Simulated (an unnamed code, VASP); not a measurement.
## Cross-check of TaSe2 between VASP and the unnamed code

One calculation is typed for both programs; each brings its own data sets and cutoff. How far apart do they land?

Main program and level: unnamed code; plane waves, with VASP 6.6.1 beside it; single point at PBEsol.

## Step 1: The starting structure

It takes space group P-3m1 (No. 164, trigonal). Conventional cell: a = 3.510 Å, b = 3.510 Å, c = 6.600 Å, α = 90.00°, β = 90.00°, γ = 120.00°. Nearest to Ta lie 6 Se at 2.60 Å. Se has 3 Ta at 2.60 Å nearest. Farther neighbours and most contacts between anions are not listed.

Coordinates:

```cif
data_structure
_symmetry_space_group_name_H-M 'P-3m1'
_symmetry_Int_Tables_number 164
_cell_length_a 3.5098
_cell_length_b 3.5098
_cell_length_c 6.5996
_cell_angle_alpha 90.000
_cell_angle_beta 90.000
_cell_angle_gamma 120.000
_cell_volume 70.41
loop_
_atom_site_label
_atom_site_type_symbol
_atom_site_symmetry_multiplicity
_atom_site_Wyckoff_symbol
_atom_site_fract_x
_atom_site_fract_y
_atom_site_fract_z
_atom_site_occupancy
Ta1 Ta 1 a 0.00000 0.00000 0.00000 1
Se1 Se 2 d 0.33333 0.66667 0.24661 1
```

## Step 2: VASP: single point, PBEsol

With cell and atoms fixed, the geometry can't cause a difference; cores, projectors, grids and the points listed under the comparison can.

Lines of VASP's logs that name or quote its potential files are left out.

Input file INCAR:

```
SYSTEM = TaSe2
PREC = Accurate
ENCUT = 400
EDIFF = 1E-05
NELM = 100
ISMEAR = 0
SIGMA = 0.05
LREAL = .FALSE.
ALGO = Normal
GGA = PS
NBANDS = 17
LASPH = .TRUE.
LORBIT = 11
LWAVE = .FALSE.
LCHARG = .FALSE.
KPAR = 4
```

Input file POSCAR:

```
TaSe2
1.0
    3.5098476785      0.0000000000      0.0000000000
   -1.7549238393      3.0396172530      0.0000000000
    0.0000000000      0.0000000000      6.5995988500
Ta Se
1 2
Direct
    0.0000000000      0.0000000000      0.0000000000
    0.3333333333      0.6666666667      0.2466072700
    0.6666666667      0.3333333333      0.7533927300
```

Input file KPOINTS:

```
Automatic mesh
0
Gamma
8 8 4
0 0 0
```

Potentials, in the order of the species: Ta_pv and Se (PBE family, release 64).

Command:

```
$ mpirun -np 4 vasp_std
```

Numbers of over 12 decimals in the logs are rounded to 6 here.

Output:

```text
[banner, memory and clock lines left out]
running    4 mpi-ranks, on    1 nodes
 distrk:  each k-point on    1 cores,    4 groups
 distr:  one band on    1 cores,    1 groups

 POSCAR found type information on POSCAR TaSe
 POSCAR found :  2 types and       3 ions
|                                                                             |
|               ----> ADVICE to this user running VASP <----                  |
|                                                                             |
|     You enforced a specific xc type in the INCAR file but a different       |
|     [... a line on the potential file left out ...]
|     I HOPE YOU KNOW WHAT YOU ARE DOING!                                     |
|                                                                             |

 LDA part: xc-table for (Slater+PW92), standard interpolation
 POSCAR, INCAR and KPOINTS ok, starting setup
 FFT: planning ... GRIDC
 FFT: planning ... GRID_SOFT
 FFT: planning ... GRID
 WAVECAR not read
 entering main loop
       N       E                     dE             d eps       ncg     rms          rms(c)
DAV:   1     0.120138380192E+03    0.12014E+03   -0.98478E+03  1230   0.964E+02
DAV:   2    -0.186986040181E+02   -0.13884E+03   -0.13639E+03  1562   0.251E+02
DAV:   3    -0.237988887331E+02   -0.51003E+01   -0.50490E+01  1511   0.471E+01
DAV:   4    -0.238503317936E+02   -0.51443E-01   -0.51383E-01  1574   0.481E+00
DAV:   5    -0.238508137806E+02   -0.48199E-03   -0.48172E-03  1548   0.460E-01    0.149E+01
DAV:   6    -0.227707933430E+02    0.10800E+01   -0.55531E+00  1358   0.136E+01    0.674E+00
DAV:   7    -0.226461063822E+02    0.12469E+00   -0.85840E-01  1323   0.465E+00    0.349E+00
DAV:   8    -0.226137746367E+02    0.32332E-01   -0.16541E-01  1522   0.258E+00    0.378E-01
DAV:   9    -0.226127970910E+02    0.97755E-03   -0.64341E-03  1449   0.614E-01    0.171E-01
DAV:  10    -0.226128383191E+02   -0.41228E-04   -0.89206E-04  1528   0.190E-01    0.601E-02
DAV:  11    -0.226128551521E+02   -0.16833E-04   -0.89704E-05  1386   0.527E-02    0.303E-02
DAV:  12    -0.226128729417E+02   -0.17790E-04   -0.18224E-05  1349   0.292E-02    0.675E-03
DAV:  13    -0.226128729524E+02   -0.10712E-07   -0.35116E-06   703   0.135E-02
   1 F= -.22612873E+02 E0= -.22610252E+02  d E =-.524203E-02
```

OUTCAR, selected parts (step 2):

```text
ion  position               nearest neighbor table
   1  0.000  0.000  0.000-   2 2.60   3 2.60   3 2.60   2 2.60   3 2.60   2 2.60
   2  0.333  0.667  0.247-   1 2.60   1 2.60   1 2.60
   3  0.667  0.333  0.753-   1 2.60   1 2.60   1 2.60

  LATTYP: Found a hexagonal cell.
 ALAT       =     3.5098476785
 C/A-ratio  =     1.8803091913

 Subroutine GETGRP returns: Found 12 space group operations
 (whereof 12 operations were pure point group operations)

The static configuration has the point symmetry D_3d.

 Found     35 irreducible k-points:

   k-points           NKPTS =     35   k-points in BZ     NKDIM =     35   number of bands    NBANDS=     17

   dimension x,y,z NGX =    24 NGY =   24 NGZ =   48
   dimension x,y,z NGXF=    48 NGYF=   48 NGZF=   96

   ENCUT  =  400.0 eV  29.40 Ry    5.42 a.u.   5.72  5.72 10.76*2*pi/ulx,y,z

   NELECT =      23.0000    total number of electrons

 k-points in reciprocal lattice and weights: Automatic mesh
   0.00000000  0.00000000  0.00000000       0.004
   0.12500000  0.00000000  0.00000000       0.023
   0.25000000  0.00000000  0.00000000       0.023
   0.37500000  0.00000000  0.00000000       0.023
   0.50000000  0.00000000  0.00000000       0.012
   0.12500000  0.12500000  0.00000000       0.023
   0.25000000  0.12500000  0.00000000       0.047
   0.37500000  0.12500000  0.00000000       0.047
   0.25000000  0.25000000  0.00000000       0.023
[...]
0.25000000  0.25000000  0.50000000       0.023
   0.37500000  0.25000000  0.50000000       0.023

 average (electrostatic) potential at core
       1 -39.4768       2 -54.3685       3 -54.3685

 E-fermi :   3.9884

 k-point     1 :       0.0000    0.0000    0.0000
  band No.  band energies     occupation
    ...
      8       0.7284      2.00000
      9       2.6695      2.00000
     10       3.8515      1.99989
     11       3.8515      1.99989
     12       3.8837      1.99696
     13       4.0865      0.00553
     14       4.0865      0.00553
     15       7.8451      0.00000
     16       7.8451      0.00000
     17       8.0768      0.00000

 k-point     2 :       0.1250    0.0000    0.0000
  band No.  band energies     occupation
    ...
      8       0.8197      2.00000
      9       2.1515      2.00000
     10       2.8436      2.00000
     11       2.9827      2.00000
     12       3.8386      1.99998
     13       4.6521      0.00000
     14       4.9267      0.00000
     15       7.3003      0.00000
     16       7.8021      0.00000
     17       9.1401      0.00000

 k-point     3 :       0.2500    0.0000    0.0000
  band No.  band energies     occupation
    ...
      8       0.1429      2.00000
      9       0.9110      2.00000
     10       2.3540      2.00000
     11       2.3795      2.00000
     12       3.4548      2.00000
     13       5.2102      0.00000
     14       5.4835      0.00000
     15       7.6727      0.00000
     16       7.9998      0.00000
     17      10.2755      0.00000

  Total       -1.4641860     -1.4641860     -0.3034655      0.0000000      0.0000000     -0.0000000
  in kB      -33.3182454    -33.3182454     -6.9055004      0.0000000      0.0000000     -0.0000000
  external PRESSURE =     -24.5139971 kB  Pullay stress =       0.0000000 kB

  energy-cutoff  :      400.00
  volume of cell :       70.41
      direct lattice vectors                 reciprocal lattice vectors
     3.509847678  0.000000000  0.000000000     0.284912649  0.164494395  0.000000000
    -1.754923839  3.039617253  0.000000000     0.000000000  0.328988789  0.000000000
     0.000000000  0.000000000  6.599598850     0.000000000  0.000000000  0.151524361

 POSITION                                       TOTAL-FORCE (eV/Angst)
 -----------------------------------------------------------------------------------
      0.00000      0.00000      0.00000         0.000000      0.000000     -0.000000
     -0.00000      2.02641      1.62751         0.000000     -0.000000      0.084798
      1.75492      1.01321      4.97209        -0.000000      0.000000     -0.084798
 -----------------------------------------------------------------------------------
    total drift:                                0.000000      0.000000      0.000000

  FREE ENERGIE OF THE ION-ELECTRON SYSTEM (eV)
  ---------------------------------------------------
  free  energy   TOTEN  =       -22.6128729524 eV

  energy  without entropy=      -22.6076309259  energy(sigma->0) =      -22.61025194

 total charge
# of ion       s       p       d       tot
------------------------------------------
    1        0.297   6.178   2.267   8.741
    2        1.471   2.352   0.054   3.878
    3        1.471   2.352   0.054   3.878
--------------------------------------------------
tot          3.239  10.883   2.375  16.497

[... 3 further parts left out ...]
```

The run ends at a pressure of -2.45 GPa, with forces up to 0.085 eV/Å.

## Step 3: unnamed code: single point, PBEsol

The unnamed code runs on its default PAW (the set named soft_2) files.

The same cell, functional, mesh and smearing now go to the unnamed code, which takes its cutoff from its data sets.

Input file input.yaml:

```yaml
crystal:
  lattice:
    - [3.5098476785, 0.0, 0.0]
    - [-1.7549238393, 3.039617253, 0.0]
    - [0.0, 0.0, 6.59959885]
  atoms:
    - { symbol: Ta, position: [0.0, 0.0, 0.0] }
    - { symbol: Se, position: [0.3333333333, 0.6666666667, 0.24660727] }
    - { symbol: Se, position: [0.6666666667, 0.3333333333, 0.75339273] }
hamiltonian:
  xc: pbesol
  pseudopotentials: { kind: paw }
kpoints:
  mp_grid: { grid: [8, 8, 4] }
scf:
  occupations: { method: gaussian, width: 0.05 }
  n_extra_bands: 4
output:
  forces: true
  stress: true
  eigenvalues: true
```

Command:

```
$ dft run input.yaml --threads 2 --pin off --max-ram 4608MiB --backend cpu --events-out ev --progress --plain --runs-dir out
```

Output:

```text
scf.n_extra_bands = 4 over 23 filled bands (N_el = 45.0): the run solves 27 bands
Engine: dft, aarch64-unknown-linux-gnu
Pseudopotentials: kind: paw
Pseudopotential: Ta, paw, valence charge 13, recommended cutoff 420 eV (normal), Ta.paw
Pseudopotential: Se, paw, valence charge 16, recommended cutoff 420 eV (normal), Se.paw
Functional definition: PBEsol
  exchange = pbesol_x
  correlation = pbesol_c
Crystal: 3 atoms, lattice volume = 70.408 Å³
Basis set: ecut = 420 eV, 1349 PW (Γ), exchange–correlation on 48×48×90 points (8 copies of the dense FFT grid, shifted against one another)
Bands: 27, of which v1, the nominal top of the filled ones, is band 23 counted from 1 (22 counted from 0)
Symmetry: 12 space group operations
Space group: P-3m1 (ITA 164), of the structure as read, at distance tolerance 4.1e-5 Å
k-points: 35 of 256
Non-local potential: Ta, projectors of the file, l = 0: 3, l = 1: 2, l = 2: 2, l = 3: 1
Non-local potential: Se, projectors of the file, l = 0: 2, l = 1: 2, l = 2: 3, l = 3: 1
PAW form: soft (Blöchl's): semilocal exchange-correlation on the pseudo side does not see the compensation charge
PAW frozen core: Ta, regenerated for the run's functional, and the local potential with it (the file was generated under x = pbe(κ = 0.804, μ = 0.219515), c = pbe(β = 0.066725))
PAW frozen core: Se, regenerated for the run's functional, and the local potential with it (the file was generated under x = pbe(κ = 0.804, μ = 0.219515), c = pbe(β = 0.066725))
PAW one-centre angular grid: Ta, 590 points (default); XC on 64 Gauss nodes
PAW one-centre angular grid: Se, 590 points (default); XC on 64 Gauss nodes
Initial density: superposition of atomic densities (neutral atoms: chi_scale 0, normalization atom), corrected by the library's trained network
Initial wavefunctions: pseudopotential atomic-orbital guess
Functional: x = pbesol(κ = 0.804, μ = 0.123457), c = pbesol(β = 0.046)
SCF iter   1: F=—  HF=-20657.289837 eV  |F-HF|=—  |Δ(HF+E_count)|=         —  Δρ=3.05e-3  dr2=7.59e-3  ethr=1.77e-3  ⟨swp⟩=5.7  Hψ=3904  notcnv=0
preconditioner: auto → LDOS  [metal: Δε(μ)=0.033 eV  Ē_g=8.200 eV  σ=0.050 eV  W_gap=0.36  n_scr=22 (ndim 8)  ℏωp=18.2 eV  f_vac=0.097  D(μ)=4.23/eV (n_scr^D=36)  β→1.0]
SCF iter   2: F=—  HF=-20657.289361 eV  |F-HF|=—  |Δ(HF+E_count)|=   4.76e-4  Δρ=9.97e-4  dr2=7.98e-4  ethr=1.69e-5  ⟨swp⟩=2.0  Hψ=2115  notcnv=0  defer=5
SCF iter   3: F=—  HF=-20657.289000 eV  |F-HF|=—  |Δ(HF+E_count)|=   3.61e-4  Δρ=6.16e-4  dr2=6.46e-4  ethr=1.77e-6  ⟨swp⟩=2.0  Hψ=1694  notcnv=0  defer=5
SCF iter   4: F=—  HF=-20657.288846 eV  |F-HF|=—  |Δ(HF+E_count)|=   1.54e-4  Δρ=3.46e-4  dr2=1.41e-4  ethr=1.44e-6  ⟨swp⟩=2.3  Hψ=1705  notcnv=0  defer=5
SCF iter   5: F=—  HF=-20657.288819 eV  |F-HF|=—  |Δ(HF+E_count)|=   2.65e-5  Δρ=1.15e-4  dr2=1.89e-5  ethr=3.13e-7  ⟨swp⟩=2.6  Hψ=1522  notcnv=0  defer=5
SCF iter   6: F=—  HF=-20657.288818 eV  |F-HF|=—  |Δ(HF+E_count)|=   1.42e-6  Δρ=2.68e-5  dr2=1.35e-6  ethr=4.20e-8  ⟨swp⟩=2.3  Hψ=1193  notcnv=0  defer=5
SCF iter   7: F=-20657.288818 eV  HF=-20657.288818 eV  |F-HF|=1.69e-8  |Δ(HF+E_count)|=   1.48e-7  Δρ=7.49e-6  dr2=2.54e-8  ethr=2.22e-10  ⟨swp⟩=4.3  Hψ=3906  notcnv=0
SCF 1 converged in 7 iterations: F = -20657.288818 eV  dr2 = 2.54e-8
  greatest PAW one-centre occupation: 1.000 electrons in one spin orbital (limit 2), on the Se atom at site 2 (counted from 0), in its partial waves of l = 2
SCF converged after 7 iterations
Free energy (F): -20657.288818 eV
Harris-Foulkes:  -20657.288818 eV  (|F-HF|=1.69e-8)
Internal energy: -20657.283600 eV  (E = F + TS)
E sigma→0 (E₀):  -20657.286209 eV
Entropy (-TS):   -0.005217 eV (-1.739 meV/atom)
Fermi energy:    10.608261 eV
--- Per-component energies (eV) ---
  E_band       = -926.258580
  E_kinetic    = 602.219833
  E_local      = -6005.650857  (includes V_loc(G=0)·N_el)
  E_nonlocal   = -1168.541882
  E_hartree    = 2862.491053
  E_xc         = -423.544968
  E_vxc        = -399.846123  (∫ρ·V_xc dr)
  E_paw        = -12007.999327  (= ΣΔE_a)
  E_vpaw       = 320.585845  (= ΣTr[D̂ρ^β])
  E_aug_tail   = -0.001011  (compensation charges beyond the density's cutoff)
  E_ewald      = -4518.486989
  E_core_change = 2.230547  (= ΣΔE_core)
  E_smearing   = -0.005217  (= −TS)
  E_closure    = 0.000000  (closes the sum)
  Σ components = -20657.288818   (vs F -20657.288818, Δ=0.00e0)
--- Forces (eV/Å), atoms counted from 1 ---
  atom   1  Ta     0.00000000    -0.00000000     0.00000000
  atom   2  Se     0.00000000     0.00000000     0.04697730
  atom   3  Se     0.00000000    -0.00000000    -0.04697730
  max |Σ_I F_I| component: 6.94e-18 eV/Å
--- Stress (GPa, compression-positive) ---
       -3.517685      -0.000000       0.000000
        0.000000      -3.517685       0.000000
        0.000000       0.000000      -0.927058
  P = ⅓ Tr σ = -2.6541 GPa (-26.541 kbar)
--- Band table (eV; the first three rows and the last of 35) ---
  k-point 0: bands = [... 19 lower, 9.2816, 10.4620, 10.4620, 10.5044, 10.7118, 10.7118, 14.4615, 14.4615]
  k-point 1: bands = [... 19 lower, 8.2531, 10.4154, 10.4154, 10.7068, 10.7068, 11.0299, 14.5730, 14.5730]
  k-point 2: bands = [... 19 lower, 7.3852, 10.3701, 10.3701, 10.7018, 10.7018, 11.2606, 14.6875, 14.6875]
  k-point 34: bands = [... 19 lower, 7.0131, 7.2194, 7.7031, 11.1245, 12.1450, 12.2576, 14.4141, 15.5596]
```

The job ended after 3.4 s (2 threads of Arm Neoverse N1, shared host; peak memory 0.36 GiB).

The run ends at a pressure of -2.65 GPa, with forces up to 0.047 eV/Å.

## Step 4: Comparison

Known differences besides the PAW data sets themselves: the data sets hold 45 valence electrons in the unnamed code (default PAW (the set named soft_2) files) and 23 in VASP; the cutoff is 420 eV in the unnamed code and 400 eV in VASP; the unnamed code makes its cores anew for this functional, VASP keeps those of its PBE data sets. Total energies have different zeros and are not compared.

Both answers:

```tsv
quantity	unnamed code	VASP	difference
pressure (GPa)	-2.65	-2.45	-0.20
```

Forces (eV/Å; atoms numbered as in POSCAR):

```tsv
atom	unnamed code x, y, z	VASP x, y, z
Ta1	0.000, 0.000, 0.000	0.000, 0.000, 0.000
Se2	0.000, 0.000, 0.047	0.000, 0.000, 0.085
Se3	0.000, 0.000, -0.047	0.000, 0.000, -0.085
```

The forces differ by 18 meV/Å r.m.s., which is 44.6 % of the r.m.s. force of 0.04 eV/Å (both taken over all components).

## Step 5: Looking for the cause

The difference is large enough to ask for its cause, so further runs change the set-up of one program at a time, as the table lists.

```tsv
run	r.m.s. force difference (meV/Å)
as above	18
cores kept as stored, as VASP does, whose cores stay as stored	16
The unnamed code's all-electron LAPW method	15
The unnamed code's larger PAW set (cutoff 640 eV)	14
norm-conserving potentials (cutoff 1170 eV)	15
```

Wall times of the further runs, in the table's order: the unnamed code 3.2 s, the unnamed code 38 s, the unnamed code 12 s and the unnamed code 12 s, on 2 threads of Arm Neoverse N1, shared host.

## Step 6: Summary of results

| Property | Result |
| --- | --- |
| r.m.s. force difference (single point, PBEsol) | 18 meV/Å |

**Reading.** The r.m.s. force difference is 18 meV/Å (single point, PBEsol), beyond the 12 meV/Å picked in this series as the mark of a large difference. For single point, PBEsol: no further run halves the r.m.s. force difference; only the unnamed code's side was varied, and the unnamed code's runs with other potentials lie closer to each other than to VASP, which for this quantity points to VASP's side; this was not tested here. The all-electron run, which needs no data set, lies 15 meV/Å from VASP, against 18 for the unnamed code's PAW result. How closely two codes agree says nothing of how well the functional describes the real material.

[Lines on the potential files, build, host, timing and source positions are cut from VASP's logs without a mark.]

[Logs are printed without paths, hosts, clocks, repeated set-up lines and the standing remarks that a program may print on its own settings, such as how far it seeks lower states.]

[Hosts, paths, dates, database ids (printed as entryN), source tags and the programs' standing remarks are cut or masked in the printed files.]
